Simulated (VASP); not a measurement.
# Tc (P6_3/mmc) in VASP: single point with PBE

Aim: the single point of Tc with PBE.

Everything below comes from runs of VASP 6.6.1. Logs are shortened: lines on timing, memory, paths and dates and some standing lists are left out, and cuts for length are marked.

### Step 1. The cell of the first run

Symmetry: P6_3/mmc, No. 194, hexagonal system. The conventional cell has a = 2.740 Å, b = 2.740 Å, c = 4.398 Å, α = 90.00°, β = 90.00°, γ = 120.00°. Tc (site symmetry -6m2) has 12 Tc at 2.71 to 2.74 Å within 3.6 Å.

### Step 2. Single point, PBE, non-collinear spin, zero start, spin-orbit coupling

INCAR

```
SYSTEM = Tc
  PREC = Accurate
  ENCUT = 520
  EDIFF = 1E-7
  ISMEAR = -1
  SIGMA = 0.05
  LREAL = .FALSE.
  LASPH = .TRUE.
  NELM = 150
  ALGO = Normal
  ISIF = 2
  LWAVE = .FALSE.
  LCHARG = .TRUE.
  MAGMOM = 0 0 0 0 0 0
  LORBIT = 11
  LSORBIT = .TRUE.
  GGA_COMPAT = .FALSE.
  LORBMOM = .TRUE.
  LMAXMIX = 4
  GGA = PE
  LVHAR = .TRUE.
  NBANDS = 38
```

KPOINTS

```
Automatic mesh
0
G
  9 9 5
  0 0 0
```

POSCAR

```
Tc
1.0
    2.7400000000      0.0000000000      0.0000000000
   -1.3700000000      2.3729096064      0.0000000000
    0.0000000000      0.0000000000      4.3980000000
Tc
2
Direct
    0.3333333333      0.6666666667      0.2500000000
    0.6666666667      0.3333333333      0.7500000000
```

Potentials or basis: VASP PAW PBE potentials, release 64 (Tc_pv).

Run with:

```sh
$ cat potpaw_PBE.64/Tc_pv/POTCAR > POTCAR
$ mpirun -np 1 vasp_ncl > vasp.out
```

OUTCAR:

```text
SYSTEM = Tc
   PREC = Accurate
   ENCUT = 520
   EDIFF = 1E-7
   ISMEAR = -1
   LREAL = .FALSE.
   LASPH = .TRUE.
   NELM = 150
   ISIF = 2
   LORBIT = 11
   LSORBIT = .TRUE.
   GGA = PE

 ion  position               nearest neighbor table
   1  0.333  0.667  0.250-   2 2.71   2 2.71   2 2.71   2 2.71   2 2.71   2 2.71
   2  0.667  0.333  0.750-   1 2.71   1 2.71   1 2.71   1 2.71   1 2.71   1 2.71

  LATTYP: Found a hexagonal cell.
 ALAT       =     2.7400000000
 C/A-ratio  =     1.6051094891

  Lattice vectors:

 A1 = (   2.7400000000,   0.0000000000,   0.0000000000)
 A2 = (  -1.3700000000,   2.3729096064,   0.0000000000)
 A3 = (   0.0000000000,   0.0000000000,   4.3980000000)

Analysis of symmetry for initial positions (statically):
=====================================================================
 Subroutine PRICEL returns:
 Original cell was already a primitive cell.

 Routine SETGRP: Setting up the symmetry group for a
 hexagonal supercell.

 Subroutine GETGRP returns: Found 24 space group operations
 (whereof 12 operations were pure point group operations)
 out of a pool of 24 trial point group operations.

The static configuration has the point symmetry D_3d.
 The point group associated with its full space group is D_6h.

Analysis of symmetry for dynamics (positions and initial velocities):
=====================================================================
 Subroutine PRICEL returns:
 Original cell was already a primitive cell.

 Routine SETGRP: Setting up the symmetry group for a
 hexagonal supercell.

 Subroutine GETGRP returns: Found 24 space group operations
 (whereof 12 operations were pure point group operations)
 out of a pool of 24 trial point group operations.

The dynamic configuration has the point symmetry D_3d.
 The point group associated with its full space group is D_6h.

Analysis of structural, dynamic, and magnetic symmetry:
=====================================================================
 Subroutine PRICEL returns:
 Original cell was already a primitive cell.

 Routine SETGRP: Setting up the symmetry group for a
 hexagonal supercell.

 Subroutine GETGRP returns: Found 24 space group operations
 (whereof 12 operations were pure point group operations)
 out of a pool of 24 trial point group operations.

The overall configuration has the point symmetry D_3d.
 The point group associated with its full space group is D_6h.

 Subroutine INISYM returns: Found 24 space group operations
 (whereof 12 operations are pure point group operations),
 and found     1 'primitive' translations

----------------------------------------------------------------------------------------

                                     Primitive cell

  volume of cell :      28.5948

  direct lattice vectors                    reciprocal lattice vectors
     2.740000000  0.000000000  0.000000000     0.364963504  0.210711777  0.000000000
    -1.370000000  2.372909606  0.000000000     0.000000000  0.421423554  0.000000000
     0.000000000  0.000000000  4.398000000     0.000000000  0.000000000  0.227376080

  length of vectors
     2.740000000  2.740000000  4.398000000     0.421423554  0.421423554  0.227376080

  position of ions in fractional coordinates (direct lattice)
     0.333333333  0.666666667  0.250000000
     0.666666667  0.333333333  0.750000000

  ion indices of the primitive-cell ions
   primitive index   ion index
                 1           1
                 2           2

----------------------------------------------------------------------------------------

 KPOINTS: Automatic mesh

Automatic generation of k-mesh.
 Grid dimensions read from file:
 generate k-points for:    9    9    5

 Generating k-lattice:

[... 98 lines left out ...]

 number of electron      25.9999998 magnetization       0.0000000     -0.0000000      0.0000000

 number of electron      25.9999998 magnetization      -0.0000000     -0.0000000     -0.0000000

 number of electron      25.9999998 magnetization      -0.0000000     -0.0000000      0.0000000

 Free energy of the ion-electron system (eV)
  ---------------------------------------------------
  ext. energy  EPLUGINS =         0.00000000
  ---------------------------------------------------
  free energy    TOTEN  =       -20.89374626 eV

  energy without entropy =      -20.87997837  energy(sigma->0) =      -20.88686231

 E-fermi :  12.7443     XC(G=0): -13.8035

 val. band max:       12.6478398071   @ k =   0.1111   0.1111   0.0000
 cond. band min:      12.7527610188   @ k =   0.3333  -0.0000   0.4000
 fundamental gap:      0.1049212116
 Fermi energy:        12.7442624699

 k-point     1 :       0.0000    0.0000    0.0000
  band No.  band energies     occupation
      1     -28.0479      1.00000
      2     -28.0479      1.00000
      3     -27.4521      1.00000
      4     -27.4521      1.00000
      5     -25.4287      1.00000
      6     -25.4287      1.00000
[... 973 lines left out ...]
     37      21.7138      0.00000
     38      21.7138      0.00000

 [... further k-points ...]

------------------------ aborting loop because EDIFF is reached ----------------------------------------

  FORCE on cell =-STRESS in cart. coord.  units (eV):
  Direction    XX          YY          ZZ          XY          YZ          ZX
  --------------------------------------------------------------------------------------
  -------------------------------------------------------------------------------------
  Total        0.5470939      0.5470939      0.3901378      0.0000000      0.0000000      0.0000000
  in kB       30.6538818     30.6538818     21.8595685      0.0000000      0.0000000      0.0000000
  external PRESSURE =      27.7224440 kB  Pullay stress =       0.0000000 kB

 VOLUME and BASIS-vectors are now :
 -----------------------------------------------------------------------------
  energy-cutoff  :      520.00
  volume of cell :       28.59
      direct lattice vectors                 reciprocal lattice vectors
     2.740000000  0.000000000  0.000000000     0.364963504  0.210711777  0.000000000
    -1.370000000  2.372909606  0.000000000     0.000000000  0.421423554  0.000000000
     0.000000000  0.000000000  4.398000000     0.000000000  0.000000000  0.227376080

 POSITION                                       TOTAL-FORCE (eV/Angst)
 -----------------------------------------------------------------------------------
     -0.00000      1.58194      1.09950        -0.000000     -0.000000     -0.000000
      1.37000      0.79097      3.29850         0.000000      0.000000      0.000000
 -----------------------------------------------------------------------------------
    total drift:                                0.000000     -0.000000      0.000000

  FREE ENERGIE OF THE ION-ELECTRON SYSTEM (eV)
  ---------------------------------------------------
  free  energy   TOTEN  =       -20.8937462588 eV

  energy  without entropy=      -20.8799783670  energy(sigma->0) =      -20.88686231

 orbital moment (x)

 # of ion     p       d       tot
 ----------------------------------------
  1        -0.000  -0.000  -0.000
  2         0.000  -0.000  -0.000
 ----------------------------------------
            0.000  -0.000  -0.000

 orbital moment (y)

 # of ion     p       d       tot
 ----------------------------------------
  1        -0.000   0.000   0.000
  2        -0.000   0.000   0.000
 ----------------------------------------
           -0.000   0.000   0.000

 orbital moment (z)

 # of ion     p       d       tot
 ----------------------------------------
  1         0.000  -0.000  -0.000
  2         0.000  -0.000  -0.000
 ----------------------------------------
            0.000  -0.000  -0.000

 Spin-Orbit-Coupling matrix elements

 Ion:    1  E_soc:     -0.1972270
 l=   1
     0.0000000    -0.0261517    -0.0262175
    -0.0261517     0.0000000    -0.0261517
    -0.0262175    -0.0261517     0.0000000
 l=   2
     0.0000000    -0.0013205     0.0000000    -0.0013205    -0.0054478
    -0.0013205     0.0000000    -0.0039950    -0.0013728    -0.0013205
     0.0000000    -0.0039950     0.0000000    -0.0039950     0.0000000
    -0.0013205    -0.0013728    -0.0039950     0.0000000    -0.0013205
    -0.0054478    -0.0013205     0.0000000    -0.0013205     0.0000000
 l=   3
     0.0000000     0.0000000     0.0000000     0.0000000     0.0000000     0.0000000     0.0000000
     0.0000000     0.0000000     0.0000000     0.0000000     0.0000000     0.0000000     0.0000000
     0.0000000     0.0000000     0.0000000     0.0000000     0.0000000     0.0000000     0.0000000
     0.0000000     0.0000000     0.0000000     0.0000000     0.0000000     0.0000000     0.0000000
     0.0000000     0.0000000     0.0000000     0.0000000     0.0000000     0.0000000     0.0000000
     0.0000000     0.0000000     0.0000000     0.0000000     0.0000000     0.0000000     0.0000000
     0.0000000     0.0000000     0.0000000     0.0000000     0.0000000     0.0000000     0.0000000

 Ion:    2  E_soc:     -0.1972270
 l=   1
     0.0000000    -0.0261517    -0.0262175
    -0.0261517     0.0000000    -0.0261517
    -0.0262175    -0.0261517     0.0000000
 l=   2
     0.0000000    -0.0013205     0.0000000    -0.0013205    -0.0054478
    -0.0013205     0.0000000    -0.0039950    -0.0013728    -0.0013205
     0.0000000    -0.0039950     0.0000000    -0.0039950     0.0000000
    -0.0013205    -0.0013728    -0.0039950     0.0000000    -0.0013205
    -0.0054478    -0.0013205     0.0000000    -0.0013205     0.0000000
 l=   3
     0.0000000     0.0000000     0.0000000     0.0000000     0.0000000     0.0000000     0.0000000
     0.0000000     0.0000000     0.0000000     0.0000000     0.0000000     0.0000000     0.0000000
     0.0000000     0.0000000     0.0000000     0.0000000     0.0000000     0.0000000     0.0000000
     0.0000000     0.0000000     0.0000000     0.0000000     0.0000000     0.0000000     0.0000000
     0.0000000     0.0000000     0.0000000     0.0000000     0.0000000     0.0000000     0.0000000
     0.0000000     0.0000000     0.0000000     0.0000000     0.0000000     0.0000000     0.0000000
     0.0000000     0.0000000     0.0000000     0.0000000     0.0000000     0.0000000     0.0000000

 total charge

# of ion       s       p       d       tot
------------------------------------------
    1        0.480   6.495   5.122  12.097
    2        0.480   6.495   5.122  12.097
--------------------------------------------------
tot          0.959  12.990  10.245  24.195

 magnetization (x)

# of ion       s       p       d       tot
------------------------------------------
    1        0.000   0.000   0.000   0.000
    2        0.000   0.000   0.000   0.000
--------------------------------------------------
tot          0.000   0.000   0.000   0.000

 magnetization (y)

# of ion       s       p       d       tot
------------------------------------------
    1        0.000   0.000   0.000   0.000
    2        0.000   0.000   0.000   0.000
--------------------------------------------------
tot          0.000   0.000   0.000   0.000

 magnetization (z)

# of ion       s       p       d       tot
------------------------------------------
    1        0.000   0.000   0.000   0.000
    2        0.000   0.000   0.000   0.000
--------------------------------------------------
tot          0.000   0.000   0.000   0.000
```

Run time: 73 s. Hardware: 1 thread of AMD EPYC 7R13 (Zen 3), shared host; peak memory 0.2 GiB.

Results:

- Free energy: -20.8937 eV
- Pressure: 2.8 GPa
- Net moment: 0.00 μB per cell
- Valence electrons inside the program's atomic spheres: Tc 12.10

Stress tensor (GPa, compression positive):
```
3.07 0.00 0.00
0.00 3.07 0.00
0.00 0.00 2.19
```

Moments on the atoms (μB; x, y, z):
```
Tc  0.00 0.00 0.00
Tc  0.00 0.00 0.00
```
